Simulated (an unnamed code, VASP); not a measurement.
# PbSe (Clausthalite): VASP beside the unnamed code

Aim: how closely do two programs agree when they are given the same cell, functional and k mesh?

Calculated with the unnamed code; plane waves, with VASP 6.6.1 beside it; single point at LDA.

## Step 1: Set-up

The cell holds 54 atoms: 27 Se and 27 Pb. Cell: a = 12.985 Å, b = 12.985 Å, c = 12.985 Å, α = 60.0°, β = 60.0°, γ = 60.0°. It derives from PbSe (Clausthalite), repeated 3×3×3. Nearest the centre at fractional (0.167, 0.167, 0.167): Se1 at 0.00 Å, Pb6 at 3.06 Å, Pb14 at 3.06 Å, Pb12 at 3.06 Å, Pb5 at 3.06 Å, Pb11 at 3.06 Å, Pb3 at 3.06 Å, Se29 at 4.33 Å.

## Step 2: VASP: single point, LDA

With cell and atoms fixed, the geometry can't cause a difference; cores, projectors, grids and the points listed under the comparison can.

Lines of VASP's logs that name or quote its potential files are left out.

Input file INCAR:

```
SYSTEM = PbSe
PREC = Accurate
ENCUT = 400
EDIFF = 1E-06
NELM = 100
ISMEAR = 0
SIGMA = 0.05
LREAL = Auto
ALGO = Normal
GGA = CA
LWAVE = .FALSE.
LCHARG = .FALSE.
NCORE = 8
ICORELEVEL = 1
```

Input file POSCAR:

```
PbSe
1.0
    0.0000000000      9.1819500000      9.1819500000
    9.1819500000      0.0000000000      9.1819500000
    9.1819500000      9.1819500000      0.0000000000
Se Pb Se
1 27 26
Direct
    0.1666666667      0.1666666667      0.1666666667
    0.0000000000      0.0000000000      0.0000000000
    0.0000000000      0.0000000000      0.3333333333
    0.0000000000      0.0000000000      0.6666666667
    0.0000000000      0.3333333333      0.0000000000
    0.0000000000      0.3333333333      0.3333333333
    0.0000000000      0.3333333333      0.6666666667
    0.0000000000      0.6666666667      0.0000000000
    0.0000000000      0.6666666667      0.3333333333
    0.0000000000      0.6666666667      0.6666666667
    0.3333333333      0.0000000000      0.0000000000
    0.3333333333      0.0000000000      0.3333333333
    0.3333333333      0.0000000000      0.6666666667
    0.3333333333      0.3333333333      0.0000000000
    0.3333333333      0.3333333333      0.3333333333
    0.3333333333      0.3333333333      0.6666666667
    0.3333333333      0.6666666667      0.0000000000
    0.3333333333      0.6666666667      0.3333333333
    0.3333333333      0.6666666667      0.6666666667
    0.6666666667      0.0000000000      0.0000000000
    0.6666666667      0.0000000000      0.3333333333
    0.6666666667      0.0000000000      0.6666666667
    0.6666666667      0.3333333333      0.0000000000
    0.6666666667      0.3333333333      0.3333333333
    0.6666666667      0.3333333333      0.6666666667
    0.6666666667      0.6666666667      0.0000000000
    0.6666666667      0.6666666667      0.3333333333
    0.6666666667      0.6666666667      0.6666666667
    0.1666666667      0.1666666667      0.5000000000
    0.1666666667      0.1666666667      0.8333333333
    0.1666666667      0.5000000000      0.1666666667
    0.1666666667      0.5000000000      0.5000000000
    0.1666666667      0.5000000000      0.8333333333
    0.1666666667      0.8333333333      0.1666666667
    0.1666666667      0.8333333333      0.5000000000
    0.1666666667      0.8333333333      0.8333333333
    0.5000000000      0.1666666667      0.1666666667
    0.5000000000      0.1666666667      0.5000000000
    0.5000000000      0.1666666667      0.8333333333
    0.5000000000      0.5000000000      0.1666666667
    0.5000000000      0.5000000000      0.5000000000
    0.5000000000      0.5000000000      0.8333333333
    0.5000000000      0.8333333333      0.1666666667
    0.5000000000      0.8333333333      0.5000000000
    0.5000000000      0.8333333333      0.8333333333
    0.8333333333      0.1666666667      0.1666666667
    0.8333333333      0.1666666667      0.5000000000
    0.8333333333      0.1666666667      0.8333333333
    0.8333333333      0.5000000000      0.1666666667
    0.8333333333      0.5000000000      0.5000000000
    0.8333333333      0.5000000000      0.8333333333
    0.8333333333      0.8333333333      0.1666666667
    0.8333333333      0.8333333333      0.5000000000
    0.8333333333      0.8333333333      0.8333333333
```

Input file KPOINTS:

```
Automatic mesh
0
Gamma
2 2 2
0 0 0
```

Potentials, in the order of the species: Se, Pb_d and Se (PBE family, release 64).

Command:

```
$ mpirun -np 8 vasp_std
```

Numbers of over 12 decimals in the logs are rounded to 6 here.

What it wrote:

```text
[banner, memory and clock lines left out]
running    8 mpi-ranks, on    1 nodes
[...]
|                                                                             |
|           W    W    AA    RRRRR   N    N  II  N    N   GGGG   !!!           |
|           W    W   A  A   R    R  NN   N  II  NN   N  G    G  !!!           |
|           W    W  A    A  R    R  N N  N  II  N N  N  G       !!!           |
|           W WW W  AAAAAA  RRRRR   N  N N  II  N  N N  G  GGG   !            |
|           WW  WW  A    A  R   R   N   NN  II  N   NN  G    G                |
|           W    W  A    A  R    R  N    N  II  N    N   GGGG   !!!           |
|                                                                             |
|     For optimal performance we recommend to set                             |
|       NCORE = 2 up to number-of-cores-per-socket                            |
|     NCORE specifies how many cores store one orbital (NPAR=cpu/NCORE).      |
|     This setting can greatly improve the performance of VASP for DFT.       |
[...]
|                                                                             |
|     You enforced a specific xc type in the INCAR file but a different       |
|     [... a line on the potential file left out ...]
|     I HOPE YOU KNOW WHAT YOU ARE DOING!                                     |
|                                                                             |

 LDA part: xc-table for (Slater(with rela. corr.)+CA(PZ))
 , standard interpolation
 POSCAR, INCAR and KPOINTS ok, starting setup
[...]
entering main loop
       N       E                     dE             d eps       ncg     rms          rms(c)
DAV:   1     0.611338892974E+04    0.61134E+04   -0.20386E+05  1944   0.146E+03
DAV:   2     0.748307423111E+03   -0.53651E+04   -0.52100E+04  1968   0.439E+02
DAV:   3    -0.177785579588E+03   -0.92609E+03   -0.87580E+03  2404   0.217E+02
DAV:   4    -0.261861151097E+03   -0.84076E+02   -0.82477E+02  2456   0.632E+01
[...]
DAV:  12    -0.256377284369E+03   -0.88783E-05   -0.77083E-05  2344   0.154E-02    0.185E-02
DAV:  13    -0.256377275870E+03    0.84994E-05   -0.29908E-05  2528   0.163E-02    0.525E-03
DAV:  14    -0.256377276198E+03   -0.32748E-06   -0.23249E-06  1608   0.429E-03
   1 F= -.25637728E+03 E0= -.25637625E+03  d E =-.205438E-02
```

From OUTCAR (step 2):

```text
  Total      -19.0383324    -19.0383324    -19.0383324     -0.0000000     -0.0000000     -0.0000000
  in kB      -19.7017463    -19.7017463    -19.7017463     -0.0000000     -0.0000000     -0.0000000
  external PRESSURE =     -19.7017463 kB  Pullay stress =       0.0000000 kB

 POSITION                                       TOTAL-FORCE (eV/Angst)
 -----------------------------------------------------------------------------------
      3.06065      3.06065      3.06065         0.000000     -0.000000     -0.000000
      0.00000      0.00000      0.00000        -0.000016     -0.000016     -0.000016
      3.06065      3.06065      0.00000         0.000000     -0.000000      0.000065
      6.12130      6.12130      0.00000         0.000016      0.000016     -0.000016
      3.06065      0.00000      3.06065         0.000000      0.000065     -0.000000
      6.12130      3.06065      3.06065        -0.000065     -0.000000     -0.000000
      9.18195      6.12130      3.06065        -0.000001      0.000001     -0.000000
      6.12130      0.00000      6.12130         0.000016     -0.000016      0.000016
      9.18195      3.06065      6.12130        -0.000001     -0.000000      0.000001
     12.24260      6.12130      6.12130         0.000000      0.000001      0.000001
      0.00000      3.06065      3.06065         0.000065     -0.000000     -0.000000
      3.06065      6.12130      3.06065         0.000000     -0.000065     -0.000000
      6.12130      9.18195      3.06065         0.000001     -0.000001     -0.000000
      3.06065      3.06065      6.12130         0.000000     -0.000000     -0.000065
[...]
-----------------------------------------------------------------------------------
    total drift:                                0.000019      0.000019      0.000019

  FREE ENERGIE OF THE ION-ELECTRON SYSTEM (eV)
  ---------------------------------------------------
  free  energy   TOTEN  =      -256.3772761975 eV

  energy  without entropy=     -256.3752218202  energy(sigma->0) =     -256.37624901

[... 3 further parts left out ...]
[key lines of the parts left out:]
E-fermi :   4.8387
```

The gap is read on the k-mesh alone, so it is an upper bound where the band edges lie off the mesh. These are scalar-relativistic Kohn-Sham levels of the ground state, with no core hole, so they are not binding energies. The PAW data sets were made with PBE, though LDA sets exist; this is a small mismatch.

## Step 3: unnamed code: single point, LDA

The unnamed code runs on its default PAW (the set named soft_2) files.

The same cell, functional (in two slightly different forms), mesh and smearing now go to the unnamed code, which takes its cutoff from its data sets.

Input file input.yaml:

```yaml
crystal:
  lattice:
    - [0.0, 9.18195, 9.18195]
    - [9.18195, 0.0, 9.18195]
    - [9.18195, 9.18195, 0.0]
  atoms:
    - { symbol: Se, position: [0.1666666667, 0.1666666667, 0.1666666667] }
    - { symbol: Pb, position: [0.0, 0.0, 0.0] }
    - { symbol: Pb, position: [0.0, 0.0, 0.3333333333] }
    - { symbol: Pb, position: [0.0, 0.0, 0.6666666667] }
    - { symbol: Pb, position: [0.0, 0.3333333333, 0.0] }
    - { symbol: Pb, position: [0.0, 0.3333333333, 0.3333333333] }
    - { symbol: Pb, position: [0.0, 0.3333333333, 0.6666666667] }
    - { symbol: Pb, position: [0.0, 0.6666666667, 0.0] }
    - { symbol: Pb, position: [0.0, 0.6666666667, 0.3333333333] }
    - { symbol: Pb, position: [0.0, 0.6666666667, 0.6666666667] }
    - { symbol: Pb, position: [0.3333333333, 0.0, 0.0] }
    - { symbol: Pb, position: [0.3333333333, 0.0, 0.3333333333] }
    - { symbol: Pb, position: [0.3333333333, 0.0, 0.6666666667] }
    - { symbol: Pb, position: [0.3333333333, 0.3333333333, 0.0] }
    - { symbol: Pb, position: [0.3333333333, 0.3333333333, 0.3333333333] }
    - { symbol: Pb, position: [0.3333333333, 0.3333333333, 0.6666666667] }
    - { symbol: Pb, position: [0.3333333333, 0.6666666667, 0.0] }
    - { symbol: Pb, position: [0.3333333333, 0.6666666667, 0.3333333333] }
    - { symbol: Pb, position: [0.3333333333, 0.6666666667, 0.6666666667] }
    - { symbol: Pb, position: [0.6666666667, 0.0, 0.0] }
    - { symbol: Pb, position: [0.6666666667, 0.0, 0.3333333333] }
    - { symbol: Pb, position: [0.6666666667, 0.0, 0.6666666667] }
    - { symbol: Pb, position: [0.6666666667, 0.3333333333, 0.0] }
    - { symbol: Pb, position: [0.6666666667, 0.3333333333, 0.3333333333] }
    - { symbol: Pb, position: [0.6666666667, 0.3333333333, 0.6666666667] }
    - { symbol: Pb, position: [0.6666666667, 0.6666666667, 0.0] }
    - { symbol: Pb, position: [0.6666666667, 0.6666666667, 0.3333333333] }
    - { symbol: Pb, position: [0.6666666667, 0.6666666667, 0.6666666667] }
    - { symbol: Se, position: [0.1666666667, 0.1666666667, 0.5] }
    - { symbol: Se, position: [0.1666666667, 0.1666666667, 0.8333333333] }
    - { symbol: Se, position: [0.1666666667, 0.5, 0.1666666667] }
    - { symbol: Se, position: [0.1666666667, 0.5, 0.5] }
    - { symbol: Se, position: [0.1666666667, 0.5, 0.8333333333] }
    - { symbol: Se, position: [0.1666666667, 0.8333333333, 0.1666666667] }
    - { symbol: Se, position: [0.1666666667, 0.8333333333, 0.5] }
    - { symbol: Se, position: [0.1666666667, 0.8333333333, 0.8333333333] }
    - { symbol: Se, position: [0.5, 0.1666666667, 0.1666666667] }
    - { symbol: Se, position: [0.5, 0.1666666667, 0.5] }
    - { symbol: Se, position: [0.5, 0.1666666667, 0.8333333333] }
    - { symbol: Se, position: [0.5, 0.5, 0.1666666667] }
    - { symbol: Se, position: [0.5, 0.5, 0.5] }
    - { symbol: Se, position: [0.5, 0.5, 0.8333333333] }
    - { symbol: Se, position: [0.5, 0.8333333333, 0.1666666667] }
    - { symbol: Se, position: [0.5, 0.8333333333, 0.5] }
    - { symbol: Se, position: [0.5, 0.8333333333, 0.8333333333] }
    - { symbol: Se, position: [0.8333333333, 0.1666666667, 0.1666666667] }
    - { symbol: Se, position: [0.8333333333, 0.1666666667, 0.5] }
    - { symbol: Se, position: [0.8333333333, 0.1666666667, 0.8333333333] }
    - { symbol: Se, position: [0.8333333333, 0.5, 0.1666666667] }
    - { symbol: Se, position: [0.8333333333, 0.5, 0.5] }
    - { symbol: Se, position: [0.8333333333, 0.5, 0.8333333333] }
    - { symbol: Se, position: [0.8333333333, 0.8333333333, 0.1666666667] }
    - { symbol: Se, position: [0.8333333333, 0.8333333333, 0.5] }
    - { symbol: Se, position: [0.8333333333, 0.8333333333, 0.8333333333] }
hamiltonian:
  xc: lda
  pseudopotentials: { kind: paw }
kpoints:
  mp_grid: { grid: [2, 2, 2] }
scf:
  occupations: { method: gaussian, width: 0.05 }
  n_extra_bands: 17
output:
  forces: true
  stress: true
  eigenvalues: true
```

Command:

```
$ dft run input.yaml --threads 4 --pin off --max-ram 18432MiB --backend cpu --events-out ev --progress --plain --runs-dir out
```

What it wrote:

```text
scf.n_extra_bands = 17 over 405 filled bands (N_el = 810.0): the run solves 422 bands
Engine: dft, aarch64-unknown-linux-gnu
Pseudopotentials: kind: paw
Pseudopotential: Se, paw, valence charge 16, recommended cutoff 420 eV (normal), Se.paw
Pseudopotential: Pb, paw, valence charge 14, recommended cutoff 420 eV (normal), Pb.paw
Functional definition: SPW92
  exchange = slater_x
  correlation = pw_c
Crystal: 54 atoms, lattice volume = 1548.227 Å³
Basis set: ecut = 420 eV, 30395 PW (Γ)
Bands: 422, of which v1, the nominal top of the filled ones, is band 405 counted from 1 (404 counted from 0)
Symmetry: 1296 space group operations
Space group: Fm-3m (ITA 225), of the structure as read, at distance tolerance 1.2e-4 Å
k-points: 3 of 8
Non-local potential: Se, projectors of the file, l = 0: 2, l = 1: 2, l = 2: 3, l = 3: 1
Non-local potential: Pb, projectors of the file, l = 0: 2, l = 1: 2, l = 2: 2, l = 3: 2
PAW form: soft (Blöchl's): semilocal exchange-correlation on the pseudo side does not see the compensation charge
PAW frozen core: Se, regenerated for the run's functional, and the local potential with it (the file was generated under x = pbe(κ = 0.804, μ = 0.219515), c = pbe(β = 0.066725))
PAW frozen core: Pb, regenerated for the run's functional, and the local potential with it (the file was generated under x = pbe(κ = 0.804, μ = 0.219515), c = pbe(β = 0.066725))
PAW one-centre angular grid: Se, 590 points (default); XC on 64 Gauss nodes
PAW one-centre angular grid: Pb, 590 points (default); XC on 64 Gauss nodes
Initial density: superposition of atomic densities (neutral atoms: chi_scale 0, normalization atom), corrected by the library's trained network
Initial wavefunctions: pseudopotential atomic-orbital guess
Functional: x = slater, c = lda
SCF iter   1: F=—  HF=-458639.530088 eV  |F-HF|=—  |Δ(HF+E_count)|=         —  Δρ=4.26e-3  dr2=2.10e-1  ethr=1.77e-3  ⟨swp⟩=6.0  Hψ=5352  notcnv=0
preconditioner: auto → Resta (q_TF=auto, 2.449 Å⁻¹)  ε∞=4.0  [insulator: Δε(μ)=0.160 eV  Ē_g=12.672 eV  σ=0.050 eV  W_gap=0.98  n_scr=386 (ndim 8)  ℏωp=21.9 eV  f_vac=0.019  D(μ)=1.73/eV (n_scr^D=0)  ε∞_Penn≈4.0]
SCF iter   2: F=—  HF=-458639.452720 eV  |F-HF|=—  |Δ(HF+E_count)|=   7.74e-2  Δρ=2.27e-3  dr2=4.98e-2  ethr=2.59e-5  ⟨swp⟩=2.7  Hψ=2617  notcnv=0
SCF iter   3: F=—  HF=-458639.437961 eV  |F-HF|=—  |Δ(HF+E_count)|=   1.48e-2  Δρ=3.88e-4  dr2=2.62e-3  ethr=6.15e-6  ⟨swp⟩=2.0  Hψ=1639  notcnv=0
SCF iter   4: F=—  HF=-458639.437255 eV  |F-HF|=—  |Δ(HF+E_count)|=   7.06e-4  Δρ=1.35e-4  dr2=2.28e-4  ethr=3.23e-7  ⟨swp⟩=2.0  Hψ=2449  notcnv=0
SCF iter   5: F=—  HF=-458639.437202 eV  |F-HF|=—  |Δ(HF+E_count)|=   5.35e-5  Δρ=1.91e-5  dr2=2.99e-6  ethr=2.82e-8  ⟨swp⟩=2.0  Hψ=2449  notcnv=0
SCF iter   6: F=—  HF=-458639.438063 eV  |F-HF|=—  |Δ(HF+E_count)|=   8.61e-4  Δρ=7.18e-6  dr2=5.34e-7  ethr=3.69e-10  ⟨swp⟩=2.0  Hψ=2450  notcnv=0
SCF iter   7: F=-458639.438063 eV  HF=-458639.438063 eV  |F-HF|=7.97e-9  |Δ(HF+E_count)|=   2.98e-7  Δρ=1.67e-6  dr2=4.43e-8  ethr=1.23e-11  ⟨swp⟩=9.3  Hψ=6311  notcnv=0
SCF 1 converged in 7 iterations: F = -458639.438063 eV  dr2 = 4.43e-8
  greatest PAW one-centre occupation: 1.000 electrons in one spin orbital (limit 2), on the Se atom at site 53 (counted from 0), in its partial waves of l = 2
SCF converged after 7 iterations
Free energy (F): -458639.438063 eV
Harris-Foulkes:  -458639.438063 eV  (|F-HF|=7.97e-9)
Internal energy: -458639.437123 eV  (E = F + TS)
E sigma→0 (E₀):  -458639.437593 eV
Entropy (-TS):   -0.000940 eV (-0.017 meV/atom)
Fermi energy:    8.750920 eV
--- Per-component energies (eV) ---
  E_band       = -11790.175680
  E_kinetic    = 10986.699653
  E_local      = -95576.685592  (includes V_loc(G=0)·N_el)
  E_nonlocal   = -6350.772359
  E_hartree    = 44330.250942
  E_xc         = -8728.720792
  E_vxc        = -6279.882517  (∫ρ·V_xc dr)
  E_paw        = -322041.869601  (= ΣΔE_a)
  E_vpaw       = -3230.028910  (= ΣTr[D̂ρ^β])
  E_aug_tail   = -0.013910  (compensation charges beyond the density's cutoff)
  E_ewald      = -81316.095977
  E_core_change = 57.770514  (= ΣΔE_core)
  E_smearing   = -0.000940  (= −TS)
  E_closure    = -0.000000  (closes the sum)
  Σ components = -458639.438063   (vs F -458639.438063, Δ=0.00e0)
--- Forces (eV/Å), atoms counted from 1 ---
  atom   1  Se     0.00000000    -0.00000000     0.00000000
  atom   2  Pb     0.00000000    -0.00000000     0.00000000
  atom   3  Pb     0.00000000     0.00000000     0.00000000
  atom   4  Pb     0.00000000     0.00000000    -0.00000000
  atom   5  Pb     0.00000000     0.00000000    -0.00000000
  atom   6  Pb     0.00000000    -0.00000000     0.00000000
  atom   7  Pb     0.00000000    -0.00000000     0.00000000
  atom   8  Pb     0.00000000    -0.00000000    -0.00000000
  atom   9  Pb     0.00000000    -0.00000000     0.00000000
  atom  10  Pb     0.00000000     0.00000000     0.00000000
  atom  11  Pb     0.00000000     0.00000000     0.00000000
  atom  12  Pb     0.00000000    -0.00000000    -0.00000000
  atom  13  Pb     0.00000000    -0.00000000    -0.00000000
  atom  14  Pb     0.00000000    -0.00000000    -0.00000000
  atom  15  Pb     0.00000000     0.00000000    -0.00000000
  atom  16  Pb     0.00000000    -0.00000000    -0.00000000
  atom  17  Pb     0.00000000    -0.00000000     0.00000000
  atom  18  Pb     0.00000000    -0.00000000    -0.00000000
  atom  19  Pb     0.00000000    -0.00000000    -0.00000000
  atom  20  Pb     0.00000000    -0.00000000    -0.00000000
  atom  21  Pb     0.00000000     0.00000000     0.00000000
  atom  22  Pb     0.00000000    -0.00000000     0.00000000
  atom  23  Pb     0.00000000    -0.00000000    -0.00000000
  atom  24  Pb     0.00000000    -0.00000000    -0.00000000
[...]
atom  47  Se     0.00000000     0.00000000    -0.00000000
  atom  48  Se     0.00000000     0.00000000    -0.00000000
  atom  49  Se     0.00000000     0.00000000    -0.00000000
  atom  50  Se     0.00000000     0.00000000    -0.00000000
  atom  51  Se     0.00000000     0.00000000    -0.00000000
  atom  52  Se     0.00000000    -0.00000000    -0.00000000
  atom  53  Se     0.00000000    -0.00000000    -0.00000000
  atom  54  Se     0.00000000    -0.00000000    -0.00000000
  max |Σ_I F_I| component: 8.64e-23 eV/Å
--- Stress (GPa, compression-positive) ---
       -2.157243       0.000000       0.000000
        0.000000      -2.157243      -0.000000
       -0.000000      -0.000000      -2.157243
  P = ⅓ Tr σ = -2.1572 GPa (-21.572 kbar)
--- Band table (eV) ---
  k-point 0: bands = [... 401 lower, 7.9671, 7.9671, 7.9671, 7.9671, 9.9235, 9.9235, 9.9235, 9.9235, ... 13 higher]
  k-point 1: bands = [... 401 lower, 7.9835, 7.9835, 7.9835, 8.6587, 8.8431, 9.7410, 9.7410, 9.7410, ... 13 higher]
  k-point 2: bands = [... 401 lower, 8.0952, 8.0952, 8.0952, 8.0952, 10.1119, 10.1119, 10.1119, 10.1119, ... 13 higher]
```

It took 78 s on 4 threads of Arm Neoverse N1, shared host; peak memory 8.7 GiB; 5.1 min of CPU time.

Reading the cycles: dr2 is the Hartree energy of the density residual (eV), the measure of convergence; HF is the Harris–Foulkes estimate of the energy, which meets the free energy F at convergence.

The run ends at a pressure of -2.16 GPa.

## Step 4: Comparison

Known differences besides the PAW data sets themselves: the two LDA forms differ slightly; the data sets hold 810 valence electrons in the unnamed code (default PAW (the set named soft_2) files) and 540 in VASP; the cutoff is 420 eV in the unnamed code and 400 eV in VASP (PREC = Accurate, projectors in real space); the unnamed code makes its cores anew for this functional, VASP keeps those of its PBE data sets. Total energies have different zeros and are not compared.

The two programs side by side:

```
              quantity  unnamed  VASP  difference
        pressure (GPa)   -2.16  -1.97       -0.19
gap on the k mesh (eV)   0.184  0.162      +0.023
```

## Step 5: What came out

```json
{
  "difference in gap on the k mesh (single point, LDA)": "0.023 eV"
}
```

The difference in gap on the k mesh is 0.023 eV (single point, LDA), within the 0.08 eV picked in this series as the mark of a large difference. Differences of this kind measure data sets and numerical settings, not the functional's error against experiment.

[Lines on the potential files, build, host, timing and source positions are cut from VASP's logs without a mark.]

[Logs are printed without paths, hosts, clocks, repeated set-up lines and the standing remarks that a program may print on its own settings, such as how far it seeks lower states.]

[Hosts, paths, dates, database ids (printed as entryN), source tags and the programs' standing remarks are cut or masked in the printed files.]
